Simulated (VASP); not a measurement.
# SrSnP (P4/nmm) in VASP: single point with r2SCAN

Aim: the single point of SrSnP with r2SCAN.

Program: VASP 6.6.1. These are calculated values, not measurements. Logs are shortened: lines on timing, memory, paths and dates and some standing lists are left out, and cuts for length are marked.

**1. The cell of the first run**

The structure is tetragonal, space group P4/nmm (No. 129). Conventional cell: a = 4.381 Å, b = 4.381 Å, c = 8.982 Å, α = 90.00°, β = 90.00°, γ = 90.00°. Sr (site symmetry 4mm) has 5 P at 3.07 to 3.10 Å and 5 Sn at 3.46 to 3.99 Å within 4.0 Å. Sn (site symmetry 4mm) has 1 P at 2.46 Å within 3.2 Å. Within 3.2 Å of P (site symmetry 4mm) lie 1 Sn at 2.46 Å and 5 Sr at 3.07 to 3.10 Å.

**2. Single point, r2SCAN**

File POSCAR:

```
SrSnP
1.0
    4.3811879600      0.0000000000      0.0000000000
    0.0000000000      4.3811879600      0.0000000000
    0.0000000000      0.0000000000      8.9822438000
Sr Sn P
2 2 2
Direct
    0.0000000000      0.5000000000      0.6674646100
    0.5000000000      0.0000000000      0.3325353900
    0.5000000000      0.0000000000      0.9473692400
    0.0000000000      0.5000000000      0.0526307600
    0.0000000000      0.5000000000      0.3260566400
    0.5000000000      0.0000000000      0.6739433600
```

File INCAR.step1:

```
  ALGO = Normal
  EDIFF = 1E-4
  ENCUT = 520
  GGA = PE
  ISMEAR = -1
  LASPH = T
  LCHARG = F
  LREAL = F
  LWAVE = T
  NBANDS = 38
  NELM = 80
  PREC = Accurate
  SIGMA = 0.05
```

File INCAR.step2:

```
  ALGO = Normal
  EDIFF = 1E-6
  ENCUT = 520
  ISIF = 2
  ISMEAR = -1
  ISTART = 1
  LASPH = T
  LCHARG = F
  LMIXTAU = T
  LREAL = F
  LWAVE = F
  METAGGA = R2SCAN
  NBANDS = 38
  NELM = 80
  PREC = Accurate
  SIGMA = 0.05
```

File KPOINTS:

```
k-points
0
Gamma
  6 6 3
```

Potentials or basis: VASP PAW PBE potentials, release 64 (Sr_sv, Sn_d, P).

The run is started by

```console
> cat potpaw_PBE.64/Sr_sv/POTCAR potpaw_PBE.64/Sn_d/POTCAR potpaw_PBE.64/P/POTCAR > POTCAR
> cp INCAR.step1 INCAR
> mpirun -np 1 vasp_std > vasp.out
> cp INCAR.step2 INCAR
> mpirun -np 1 vasp_std > vasp.out
```

OUTCAR:

```text
EDIFF = 1E-6
   ENCUT = 520
   ISIF = 2
   ISMEAR = -1
   ISTART = 1
   LASPH = T
   LREAL = F
   METAGGA = R2SCAN
   NELM = 80
   PREC = Accurate

 ion  position               nearest neighbor table
   1  0.000  0.500  0.667-   5 3.07   6 3.10   6 3.10   6 3.10   6 3.10   4 3.46   3 3.99   3 3.99
                             3 3.99   3 3.99   2 4.32   2 4.32   2 4.32   2 4.32
   2  0.500  0.000  0.333-   6 3.07   5 3.10   5 3.10   5 3.10   5 3.10   3 3.46   4 3.99   4 3.99
                             4 3.99   4 3.99   1 4.32   1 4.32   1 4.32   1 4.32
   3  0.500  0.000  0.947-   6 2.46   4 3.24   4 3.24   4 3.24   4 3.24   2 3.46   1 3.99   1 3.99
                             1 3.99   1 3.99
   4  0.000  0.500  0.053-   5 2.46   3 3.24   3 3.24   3 3.24   3 3.24   1 3.46   2 3.99   2 3.99
                             2 3.99   2 3.99
   5  0.000  0.500  0.326-   4 2.46   1 3.07   2 3.10   2 3.10   2 3.10   2 3.10
   6  0.500  0.000  0.674-   3 2.46   2 3.07   1 3.10   1 3.10   1 3.10   1 3.10

  LATTYP: Found a simple tetragonal cell.
 ALAT       =     4.3811879600
 C/A-ratio  =     2.0501845349

  Lattice vectors:

 A1 = (   4.3811879600,   0.0000000000,   0.0000000000)
 A2 = (   0.0000000000,   4.3811879600,   0.0000000000)
 A3 = (   0.0000000000,   0.0000000000,   8.9822438000)

Analysis of symmetry for initial positions (statically):
=====================================================================
 Subroutine PRICEL returns:
 Original cell was already a primitive cell.

 Routine SETGRP: Setting up the symmetry group for a
 simple tetragonal supercell.

 Subroutine GETGRP returns: Found 16 space group operations
 (whereof  8 operations were pure point group operations)
 out of a pool of 16 trial point group operations.

The static configuration has the point symmetry D_2d.
 The point group associated with its full space group is D_4h.

Analysis of symmetry for dynamics (positions and initial velocities):
=====================================================================
 Subroutine PRICEL returns:
 Original cell was already a primitive cell.

 Routine SETGRP: Setting up the symmetry group for a
 simple tetragonal supercell.

 Subroutine GETGRP returns: Found 16 space group operations
 (whereof  8 operations were pure point group operations)
 out of a pool of 16 trial point group operations.

The dynamic configuration has the point symmetry D_2d.
 The point group associated with its full space group is D_4h.

 Subroutine INISYM returns: Found 16 space group operations
 (whereof  8 operations are pure point group operations),
 and found     1 'primitive' translations

----------------------------------------------------------------------------------------

                                     Primitive cell

  volume of cell :     172.4124

  direct lattice vectors                    reciprocal lattice vectors
     4.381187960  0.000000000  0.000000000     0.228248596  0.000000000  0.000000000
     0.000000000  4.381187960  0.000000000     0.000000000  0.228248596  0.000000000
     0.000000000  0.000000000  8.982243800     0.000000000  0.000000000  0.111330757

  length of vectors
     4.381187960  4.381187960  8.982243800     0.228248596  0.228248596  0.111330757

  position of ions in fractional coordinates (direct lattice)
     0.000000000  0.500000000  0.667464610
     0.500000000  0.000000000  0.332535390
     0.500000000  0.000000000  0.947369240
     0.000000000  0.500000000  0.052630760
     0.000000000  0.500000000  0.326056640
     0.500000000  0.000000000  0.673943360

  ion indices of the primitive-cell ions
   primitive index   ion index
                 1           1
                 2           2
                 3           3
                 4           4
                 5           5
                 6           6

----------------------------------------------------------------------------------------

 KPOINTS: k-points

Automatic generation of k-mesh.
 Grid dimensions read from file:
 generate k-points for:    6    6    3

 Generating k-lattice:

  Cartesian coordinates                     Fractional coordinates (reciprocal lattice)
     0.038041433  0.000000000  0.000000000     0.166666667  0.000000000  0.000000000
     0.000000000  0.038041433  0.000000000     0.000000000  0.166666667  0.000000000
     0.000000000  0.000000000  0.037110252     0.000000000  0.000000000  0.333333333

  Length of vectors
     0.038041433  0.038041433  0.037110252

  Shift w.r.t. Gamma in fractional coordinates (k-lattice)
     0.000000000  0.000000000  0.000000000

 Subroutine IBZKPT returns following result:
 ===========================================

 Found     20 irreducible k-points:

 Following reciprocal coordinates:
            Coordinates               Weight
  0.000000  0.000000  0.000000      1.000000
  0.166667  0.000000  0.000000      4.000000
  0.333333  0.000000  0.000000      4.000000
  0.500000  0.000000  0.000000      2.000000
  0.166667  0.166667  0.000000      4.000000
  0.333333  0.166667  0.000000      8.000000
[... 12 lines left out ...]
  0.500000  0.333333  0.333333      8.000000
  0.500000  0.500000  0.333333      2.000000
   k-points           NKPTS =     20   k-points in BZ     NKDIM =     20   number of bands    NBANDS=     38
   number of dos      NEDOS =    301   number of ions     NIONS =      6
   total plane-waves  NPLWV =  90720
   dimension x,y,z NGX =    36 NGY =   36 NGZ =   70
   dimension x,y,z NGXF=    72 NGYF=   72 NGZF=  140
   ions per type =               2   2   2
   NGX,Y,Z   is equivalent  to a cutoff of  13.66, 13.66, 12.96 a.u.
   NGXF,Y,Z  is equivalent  to a cutoff of  27.32, 27.32, 25.91 a.u.
 SYSTEM =  unknown system
   PREC   = accura    normal or accurate (medium, high low for compatibility)
   ISTART =      1    job   : 0-new  1-cont  2-samecut
   ICHARG =      0    charge: 1-file 2-atom 10-const
   ISPIN  =      1    spin polarized calculation?
   LNONCOLLINEAR =      F non collinear calculations
   LSORBIT =      F    spin-orbit coupling
   LASPH  =      T    aspherical Exc in radial PAW
   ENCUT  =  520.0 eV  38.22 Ry    6.18 a.u.   8.15  8.15 16.70*2*pi/ulx,y,z
   NELM   =     80;   NELMIN=  2; NELMDL=  0     # of ELM steps
   EDIFF  = 0.1E-05   stopping-criterion for ELM
   LREAL  =      F    real-space projection
   EDIFFG = 0.1E-04   stopping-criterion for IOM
   NSW    =      0    number of steps for IOM
   IBRION =     -1    ionic relax: 0-MD 1-quasi-New 2-CG
   NFREE  =      0    steps in history (QN), initial steepest desc. (CG)
   ISIF   =      2    stress and relaxation
   ISYM   =      2    0-nonsym 1-usesym 2-fastsym
   POTIM  = 0.5000    time-step for ionic-motion
   TEBEG  =    0.0;   TEEND  =   0.0 temperature during run
   PSTRESS=    0.0 pullay stress
   NELECT =      58.0000    total number of electrons
   NUPDOWN=      -1.0000    fix difference up-down
   EMIN   =  10.00;   EMAX   =-10.00  energy-range for DOS
[... 5 lines left out ...]
     AMIX     =   0.40;   BMIX     =  1.00
     AMIX_MAG =   1.60;   BMIX_MAG =  1.00
  volume/ion in A,a.u.               =      28.74       193.92
  Fermi-wavevector in a.u.,A,eV,Ry     =   1.138574  2.151593 17.637925  1.296351
  Thomas-Fermi vector in A             =   2.275278
   LORBIT       =      0    0 simple, 1 ext, 2 COOP (PROOUT), +10 PAW based schemes
   METAGGA = R2SCAN    functional components
   LHFCALC =     F    Hartree Fock is set to
   AEXX    =    0.0000 exact exchange contribution
   IVDW    =     0    specifies the selected vdW correction
   LEPSILON=     F    determine dielectric tensor
   LRPA    =     F    only Hartree local field effects (RPA)
 non-spin polarized calculation
  energy-cutoff  :      520.00
  volume of cell :      172.41
 maximum number of plane-waves:      4688
 NGX is ok and might be reduce to    36
   NGX = 17   NGY = 17   NGZ = 33

 number of electron      57.9999999 magnetization

 Free energy of the ion-electron system (eV)
  ---------------------------------------------------
  ext. energy  EPLUGINS =         0.00000000
  ---------------------------------------------------
  free energy    TOTEN  =      -102.88583649 eV

  energy without entropy =     -102.86947604  energy(sigma->0) =     -102.87765627

 E-fermi :   4.4665     XC(G=0):  -9.7551

 val. band max:        4.4630246262   @ k =   0.5000   0.1667   0.3333
 cond. band min:       4.4869075857   @ k =   0.1667   0.0000   0.0000
 fundamental gap:      0.0238829596
 Fermi energy:         4.4664946991

 k-point     1 :       0.0000    0.0000    0.0000
  band No.  band energies     occupation
      1     -31.8728      2.00000
      2     -31.8632      2.00000
      3     -17.7979      2.00000
      4     -17.7247      2.00000
      5     -17.6716      2.00000
      6     -17.6372      2.00000
[... 30 lines left out ...]
     37       8.9902      0.00000
     38       9.1402      0.00000

 k-point     2 :       0.1667    0.0000    0.0000
  band No.  band energies     occupation
      1     -31.8711      2.00000
      2     -31.8628      2.00000
      3     -17.7873      2.00000
      4     -17.7144      2.00000
      5     -17.6760      2.00000
      6     -17.6489      2.00000
[... 30 lines left out ...]
     37       9.0934      0.00000
     38       9.1171      0.00000

 k-point     3 :       0.3333    0.0000    0.0000
  band No.  band energies     occupation
      1     -31.8673      2.00000
      2     -31.8625      2.00000
      3     -17.7566      2.00000
      4     -17.6905      2.00000
      5     -17.6829      2.00000
      6     -17.6632      2.00000
[... 30 lines left out ...]
     37       9.4063      0.00000
[... 617 lines left out ...]
 k-point    19 :       0.5000    0.3333    0.3333
  band No.  band energies     occupation
      1     -31.8610      2.00000
      2     -31.8610      2.00000
      3     -17.7132      2.00000
      4     -17.7132      2.00000
      5     -17.6449      2.00000
      6     -17.6449      2.00000
[... 30 lines left out ...]
     37      10.3092      0.00000
     38      10.3092      0.00000

 k-point    20 :       0.5000    0.5000    0.3333
  band No.  band energies     occupation
      1     -31.8600      2.00000
      2     -31.8600      2.00000
      3     -17.7115      2.00000
      4     -17.7115      2.00000
      5     -17.6402      2.00000
      6     -17.6402      2.00000
[... 30 lines left out ...]
     37       9.6634      0.00000
     38       9.6634      0.00000

------------------------ aborting loop because EDIFF is reached ----------------------------------------

  FORCE on cell =-STRESS in cart. coord.  units (eV):
  Direction    XX          YY          ZZ          XY          YZ          ZX
  --------------------------------------------------------------------------------------
  -------------------------------------------------------------------------------------
  Total       -0.0660810     -0.0660810     -0.0082368      0.0000000     -0.0000000      0.0000000
  in kB       -0.6140707     -0.6140707     -0.0765417      0.0000000     -0.0000000      0.0000000
  external PRESSURE =      -0.4348944 kB  Pullay stress =       0.0000000 kB

 VOLUME and BASIS-vectors are now :
 -----------------------------------------------------------------------------
  energy-cutoff  :      520.00
  volume of cell :      172.41
      direct lattice vectors                 reciprocal lattice vectors
     4.381187960  0.000000000  0.000000000     0.228248596  0.000000000  0.000000000
     0.000000000  4.381187960  0.000000000     0.000000000  0.228248596  0.000000000
     0.000000000  0.000000000  8.982243800     0.000000000  0.000000000  0.111330757

 POSITION                                       TOTAL-FORCE (eV/Angst)
 -----------------------------------------------------------------------------------
      0.00000      2.19059      5.99533        -0.000000      0.000000     -0.010232
      2.19059      0.00000      2.98691         0.000000      0.000000      0.010232
      2.19059      0.00000      8.50950         0.000000      0.000000      0.020181
      0.00000      2.19059      0.47274        -0.000000     -0.000000     -0.020181
      0.00000      2.19059      2.92872         0.000000      0.000000     -0.022790
      2.19059      0.00000      6.05352         0.000000      0.000000      0.022790
 -----------------------------------------------------------------------------------
    total drift:                                0.000000      0.000000     -0.000000

  FREE ENERGIE OF THE ION-ELECTRON SYSTEM (eV)
  ---------------------------------------------------
  free  energy   TOTEN  =      -102.8858364932 eV

  energy  without entropy=     -102.8694760431  energy(sigma->0) =     -102.87765627
```

It took 5.8 min on 1 thread of Intel Xeon Platinum 8259CL at 2.50GHz (Skylake/Cascade Lake), shared host; peak memory 0.39 GiB.

What came out:

```
Free energy            : -102.8858 eV
Pressure               : 0.0 GPa
Largest force          : 0.023 eV/Å
Band gap on the k mesh : zero (band 29 reaches 6.03 eV, above the bottom of band 30 at 2.99 eV)
```

Forces on the atoms (eV/Å):
```
Sr   0.000  0.000 -0.010
Sr   0.000  0.000  0.010
Sn   0.000  0.000  0.020
Sn   0.000  0.000 -0.020
P    0.000  0.000 -0.023
P    0.000  0.000  0.023
```

Caveat: the PAW data sets were made with another functional, which shifts forces and pressure a little; spin-orbit coupling is left out, which moves the levels of the heavy elements.
